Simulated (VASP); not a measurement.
# AlIr (Pm-3m) in VASP: single point with PBEsol

Aim: the single point of AlIr with PBEsol.

All numbers are computed with VASP 6.6.1; they aren't measurements. Logs are shortened: lines on timing, memory, paths and dates and some standing lists are left out, and cuts for length are marked.

## Step 1: The cell of the first run

The structure is cubic, space group Pm-3m (No. 221). The conventional cell has a = 2.995 Å, b = 2.995 Å, c = 2.995 Å, α = 90.00°, β = 90.00°, γ = 90.00°. Within 3.4 Å of Al (site symmetry m-3m) lie 8 Ir at 2.59 Å and 6 Al at 2.99 Å. Within 3.4 Å of Ir (site symmetry m-3m) lie 8 Al at 2.59 Å and 6 Ir at 2.99 Å.

## Step 2: Single point, PBEsol

Contents of INCAR:

```
SYSTEM = AlIr
  PREC = Accurate
  ENCUT = 500
  EDIFF = 1E-6
  ISMEAR = -1
  SIGMA = 0.0544
  LREAL = .FALSE.
  LASPH = .TRUE.
  NELM = 120
  ALGO = Normal
  ISIF = 2
  LWAVE = .FALSE.
  LCHARG = .TRUE.
  GGA = PS
  LELF = .TRUE.
  LVHAR = .TRUE.
  NBANDS = 13
  GGA_COMPAT = .FALSE.
```

Contents of KPOINTS:

```
Automatic mesh
0
G
  10 10 10
  0 0 0
```

Contents of POSCAR:

```
AlIr
1.0
    2.9945548500      0.0000000000      0.0000000000
    0.0000000000      2.9945548500      0.0000000000
    0.0000000000      0.0000000000      2.9945548500
Al Ir
1 1
Direct
    0.0000000000      0.0000000000      0.0000000000
    0.5000000000      0.5000000000      0.5000000000
```

Potentials or basis: VASP PAW PBE potentials, release 64 (Al, Ir).

On the command line:

```
$ cat potpaw_PBE.64/Al/POTCAR potpaw_PBE.64/Ir/POTCAR > POTCAR
$ mpirun -np 1 vasp_std > vasp.out
```

OUTCAR:

```text
SYSTEM = AlIr
   PREC = Accurate
   ENCUT = 500
   EDIFF = 1E-6
   ISMEAR = -1
   LREAL = .FALSE.
   LASPH = .TRUE.
   NELM = 120
   ISIF = 2
   GGA = PS

 ion  position               nearest neighbor table
   1  0.000  0.000  0.000-   2 2.59   2 2.59   2 2.59   2 2.59   2 2.59   2 2.59   2 2.59   2 2.59

   2  0.500  0.500  0.500-   1 2.59   1 2.59   1 2.59   1 2.59   1 2.59   1 2.59   1 2.59   1 2.59

  LATTYP: Found a simple cubic cell.
 ALAT       =     2.9945548500

  Lattice vectors:

 A1 = (   2.9945548500,   0.0000000000,   0.0000000000)
 A2 = (   0.0000000000,   2.9945548500,   0.0000000000)
 A3 = (   0.0000000000,   0.0000000000,   2.9945548500)

Analysis of symmetry for initial positions (statically):
=====================================================================
 Subroutine PRICEL returns:
 Original cell was already a primitive cell.

 Routine SETGRP: Setting up the symmetry group for a
 simple cubic supercell.

 Subroutine GETGRP returns: Found 48 space group operations
 (whereof 48 operations were pure point group operations)
 out of a pool of 48 trial point group operations.

The static configuration has the point symmetry O_h .

Analysis of symmetry for dynamics (positions and initial velocities):
=====================================================================
 Subroutine PRICEL returns:
 Original cell was already a primitive cell.

 Routine SETGRP: Setting up the symmetry group for a
 simple cubic supercell.

 Subroutine GETGRP returns: Found 48 space group operations
 (whereof 48 operations were pure point group operations)
 out of a pool of 48 trial point group operations.

The dynamic configuration has the point symmetry O_h .

 Subroutine INISYM returns: Found 48 space group operations
 (whereof 48 operations are pure point group operations),
 and found     1 'primitive' translations

----------------------------------------------------------------------------------------

                                     Primitive cell

  volume of cell :      26.8532

  direct lattice vectors                    reciprocal lattice vectors
     2.994554850  0.000000000  0.000000000     0.333939450  0.000000000  0.000000000
     0.000000000  2.994554850  0.000000000     0.000000000  0.333939450  0.000000000
     0.000000000  0.000000000  2.994554850     0.000000000  0.000000000  0.333939450

  length of vectors
     2.994554850  2.994554850  2.994554850     0.333939450  0.333939450  0.333939450

  position of ions in fractional coordinates (direct lattice)
     0.000000000  0.000000000  0.000000000
     0.500000000  0.500000000  0.500000000

  ion indices of the primitive-cell ions
   primitive index   ion index
                 1           1
                 2           2

----------------------------------------------------------------------------------------

 KPOINTS: Automatic mesh

Automatic generation of k-mesh.
 Grid dimensions read from file:
 generate k-points for:   10   10   10

 Generating k-lattice:

  Cartesian coordinates                     Fractional coordinates (reciprocal lattice)
     0.033393945  0.000000000  0.000000000     0.100000000  0.000000000  0.000000000
     0.000000000  0.033393945  0.000000000     0.000000000  0.100000000  0.000000000
     0.000000000  0.000000000  0.033393945     0.000000000  0.000000000  0.100000000

  Length of vectors
     0.033393945  0.033393945  0.033393945

  Shift w.r.t. Gamma in fractional coordinates (k-lattice)
     0.000000000  0.000000000  0.000000000

 Subroutine IBZKPT returns following result:
 ===========================================

 Found     56 irreducible k-points:

 Following reciprocal coordinates:
            Coordinates               Weight
  0.000000  0.000000  0.000000      1.000000
  0.100000  0.000000  0.000000      6.000000
  0.200000  0.000000  0.000000      6.000000
  0.300000  0.000000  0.000000      6.000000
  0.400000  0.000000  0.000000      6.000000
  0.500000  0.000000  0.000000      3.000000
[... 16 lines left out ...]
  0.200000  0.100000  0.100000     24.000000
  0.300000  0.100000  0.100000     24.000000
 [... further k-points ...]
   k-points           NKPTS =     56   k-points in BZ     NKDIM =     56   number of bands    NBANDS=     13
   number of dos      NEDOS =    301   number of ions     NIONS =      2
   total plane-waves  NPLWV =  13824
   dimension x,y,z NGX =    24 NGY =   24 NGZ =   24
   dimension x,y,z NGXF=    48 NGYF=   48 NGZF=   48
   ions per type =               1   1
   NGX,Y,Z   is equivalent  to a cutoff of  13.32, 13.32, 13.32 a.u.
   NGXF,Y,Z  is equivalent  to a cutoff of  26.65, 26.65, 26.65 a.u.
 SYSTEM =  AlIr
   PREC   = accura    normal or accurate (medium, high low for compatibility)
   ISTART =      0    job   : 0-new  1-cont  2-samecut
   ICHARG =      2    charge: 1-file 2-atom 10-const
   ISPIN  =      1    spin polarized calculation?
   LNONCOLLINEAR =      F non collinear calculations
   LSORBIT =      F    spin-orbit coupling
   LASPH  =      T    aspherical Exc in radial PAW
   ENCUT  =  500.0 eV  36.75 Ry    6.06 a.u.   5.46  5.46  5.46*2*pi/ulx,y,z
   NELM   =    120;   NELMIN=  2; NELMDL= -5     # of ELM steps
   EDIFF  = 0.1E-05   stopping-criterion for ELM
   LREAL  =      F    real-space projection
   EDIFFG = 0.1E-04   stopping-criterion for IOM
   NSW    =      0    number of steps for IOM
   IBRION =     -1    ionic relax: 0-MD 1-quasi-New 2-CG
   NFREE  =      0    steps in history (QN), initial steepest desc. (CG)
   ISIF   =      2    stress and relaxation
   ISYM   =      2    0-nonsym 1-usesym 2-fastsym
   POTIM  = 0.5000    time-step for ionic-motion
   TEBEG  =    0.0;   TEEND  =   0.0 temperature during run
   PSTRESS=    0.0 pullay stress
   NELECT =      12.0000    total number of electrons
   NUPDOWN=      -1.0000    fix difference up-down
   EMIN   =  10.00;   EMAX   =-10.00  energy-range for DOS
   EFERMI =   0.00;   METHOD = LEGACY
   ISMEAR =    -1;   SIGMA  =   0.05  broadening in eV -4-tet -1-fermi 0-gaus
   EFERMI_NEDOS =   21; number of points for ismear=-14 and -15
   IALGO  =     38    algorithm
   IMIX   =      4    mixing-type and parameters
     AMIX     =   0.40;   BMIX     =  1.00
     AMIX_MAG =   1.60;   BMIX_MAG =  1.00
  volume/ion in A,a.u.               =      13.43        90.61
  Fermi-wavevector in a.u.,A,eV,Ry     =   1.251612  2.365203 21.313962  1.566532
  Thomas-Fermi vector in A             =   2.385551
   LORBIT       =      0    0 simple, 1 ext, 2 COOP (PROOUT), +10 PAW based schemes
   GGA     = PS    functional components
   LHFCALC =     F    Hartree Fock is set to
   AEXX    =    0.0000 exact exchange contribution
   IVDW    =     0    specifies the selected vdW correction
   LEPSILON=     F    determine dielectric tensor
   LRPA    =     F    only Hartree local field effects (RPA)
 non-spin polarized calculation
  energy-cutoff  :      500.00
  volume of cell :       26.85
 maximum number of plane-waves:       697
 NGX is ok and might be reduce to    24
   NGX = 11   NGY = 11   NGZ = 11

 number of electron      12.0000000 magnetization

 Free energy of the ion-electron system (eV)
  ---------------------------------------------------
  ext. energy  EPLUGINS =         0.00000000
  ---------------------------------------------------
  free energy    TOTEN  =       -15.79807315 eV

  energy without entropy =      -15.79239917  energy(sigma->0) =      -15.79523616

 E-fermi :  10.8302     XC(G=0): -12.7282

 val. band max:       10.7969416347   @ k =   0.5000   0.4000   0.1000
 cond. band min:      10.9233324087   @ k =   0.5000   0.3000   0.0000
 fundamental gap:      0.1263907740
 Fermi energy:        10.8302256523

 k-point     1 :       0.0000    0.0000    0.0000
  band No.  band energies     occupation
      1      -1.5511      2.00000
      2       4.8974      2.00000
      3       4.8974      2.00000
      4       8.9703      2.00000
      5       8.9703      2.00000
      6       8.9704      2.00000
      7      15.0105      0.00000
      8      15.0105      0.00000
      9      15.0105      0.00000
     10      20.6274      0.00000
     11      20.6274      0.00000
     12      22.2680      0.00000
     13      29.1470      0.00000

 k-point     2 :       0.1000    0.0000    0.0000
  band No.  band energies     occupation
      1      -1.3498      2.00000
      2       4.9637      2.00000
      3       4.9751      2.00000
      4       8.7140      2.00000
      5       8.7141      2.00000
      6       8.9964      2.00000
      7      14.0839      0.00000
      8      15.4145      0.00000
      9      15.4145      0.00000
     10      20.1278      0.00000
     11      21.1076      0.00000
     12      23.1345      0.00000
     13      28.5055      0.00000

 k-point     3 :       0.2000    0.0000    0.0000
  band No.  band energies     occupation
      1      -0.7651      2.00000
      2       5.0969      2.00000
      3       5.1450      2.00000
      4       8.1458      2.00000
      5       8.1458      2.00000
      6       9.0655      2.00000
      7      12.4896      0.00000
      8      16.4239      0.00000
      9      16.4239      0.00000
     10      19.0085      0.00000
     11      21.5214      0.00000
     12      25.5842      0.00000
     13      26.8661      0.00000

 k-point     4 :       0.3000    0.0000    0.0000
  band No.  band energies     occupation
      1       0.1449      2.00000
      2       4.9229      2.00000
      3       5.3865      2.00000
      4       7.5720      2.00000
      5       7.5720      2.00000
      6       9.1528      2.00000
      7      11.3546      0.00013
      8      17.7230      0.00000
      9      17.7230      0.00000
     10      17.8438      0.00000
     11      21.8420      0.00000
     12      25.0200      0.00000
     13      25.0200      0.00000

 k-point     5 :       0.4000    0.0000    0.0000
  band No.  band energies     occupation
      1       1.2643      2.00000
      2       4.1775      2.00000
      3       5.5990      2.00000
      4       7.1739      2.00000
      5       7.1739      2.00000
      6       9.2252      2.00000
      7      11.0002      0.08419
      8      17.0017      0.00000
      9      19.0733      0.00000
     10      19.0733      0.00000
     11      22.1430      0.00000
     12      23.3352      0.00000
     13      23.3352      0.00000
[... 257 lines left out ...]
 k-point    22 :       0.1000    0.1000    0.1000
  band No.  band energies     occupation
      1      -0.9523      2.00000
      2       5.1233      2.00000
      3       5.1233      2.00000
      4       8.3346      2.00000
      5       8.5342      2.00000
      6       8.5342      2.00000
      7      14.8188      0.00000
      8      14.8188      0.00000
      9      14.8349      0.00000
     10      21.0471      0.00000
     11      21.0471      0.00000
     12      24.2236      0.00000
     13      27.4514      0.00000

 k-point    23 :       0.2000    0.1000    0.1000
  band No.  band energies     occupation
      1      -0.3793      2.00000
      2       5.2743      2.00000
      3       5.2994      2.00000
      4       7.8151      2.00000
      5       7.9207      2.00000
      6       8.5840      2.00000
      7      13.1658      0.00000
      8      15.6478      0.00000
      9      15.7445      0.00000
     10      20.0969      0.00000
     11      22.3215      0.00000
     12      25.2877      0.00000
     13      26.0149      0.00000

 k-point    24 :       0.3000    0.1000    0.1000
  band No.  band energies     occupation
      1       0.5099      2.00000
      2       5.0439      2.00000
      3       5.5453      2.00000
      4       7.2905      2.00000
      5       7.4977      2.00000
      6       8.6861      2.00000
      7      11.8381      0.00000
      8      16.6716      0.00000
      9      16.7099      0.00000
     10      19.2842      0.00000
     11      22.8350      0.00000
     12      23.7716      0.00000
     13      25.1646      0.00000

 [... further k-points ...]

------------------------ aborting loop because EDIFF is reached ----------------------------------------

  FORCE on cell =-STRESS in cart. coord.  units (eV):
  Direction    XX          YY          ZZ          XY          YZ          ZX
  --------------------------------------------------------------------------------------
  -------------------------------------------------------------------------------------
  Total       -0.1141372     -0.1141372     -0.1141372      0.0000000      0.0000000      0.0000000
  in kB       -6.8099023     -6.8099023     -6.8099023      0.0000000      0.0000000      0.0000000
  external PRESSURE =      -6.8099023 kB  Pullay stress =       0.0000000 kB

 VOLUME and BASIS-vectors are now :
 -----------------------------------------------------------------------------
  energy-cutoff  :      500.00
  volume of cell :       26.85
      direct lattice vectors                 reciprocal lattice vectors
     2.994554850  0.000000000  0.000000000     0.333939450  0.000000000  0.000000000
     0.000000000  2.994554850  0.000000000     0.000000000  0.333939450  0.000000000
     0.000000000  0.000000000  2.994554850     0.000000000  0.000000000  0.333939450

 POSITION                                       TOTAL-FORCE (eV/Angst)
 -----------------------------------------------------------------------------------
      0.00000      0.00000      0.00000         0.000000      0.000000      0.000000
      1.49728      1.49728      1.49728         0.000000      0.000000      0.000000
 -----------------------------------------------------------------------------------
    total drift:                                0.000000     -0.000000     -0.000000

  FREE ENERGIE OF THE ION-ELECTRON SYSTEM (eV)
  ---------------------------------------------------
  free  energy   TOTEN  =       -15.7980731548 eV

  energy  without entropy=      -15.7923991703  energy(sigma->0) =      -15.79523616
```

Run time: 6.9 s. Hardware: 1 thread of Intel Xeon 8481C, shared host; peak memory 0.15 GiB.

What came out:

| Item | Value |
| --- | --- |
| Free energy | -15.7981 eV |
| Pressure | -0.7 GPa |
| Band gap on the k mesh | zero (bands 6 and 7 overlap by 1.69 eV) |

Caveat: the PAW data sets were made with another functional, which shifts forces and pressure a little; spin-orbit coupling is left out, which moves the levels of the heavy elements.

The gap in the log of VASP goes by the Fermi energy; the results here count the filled bands.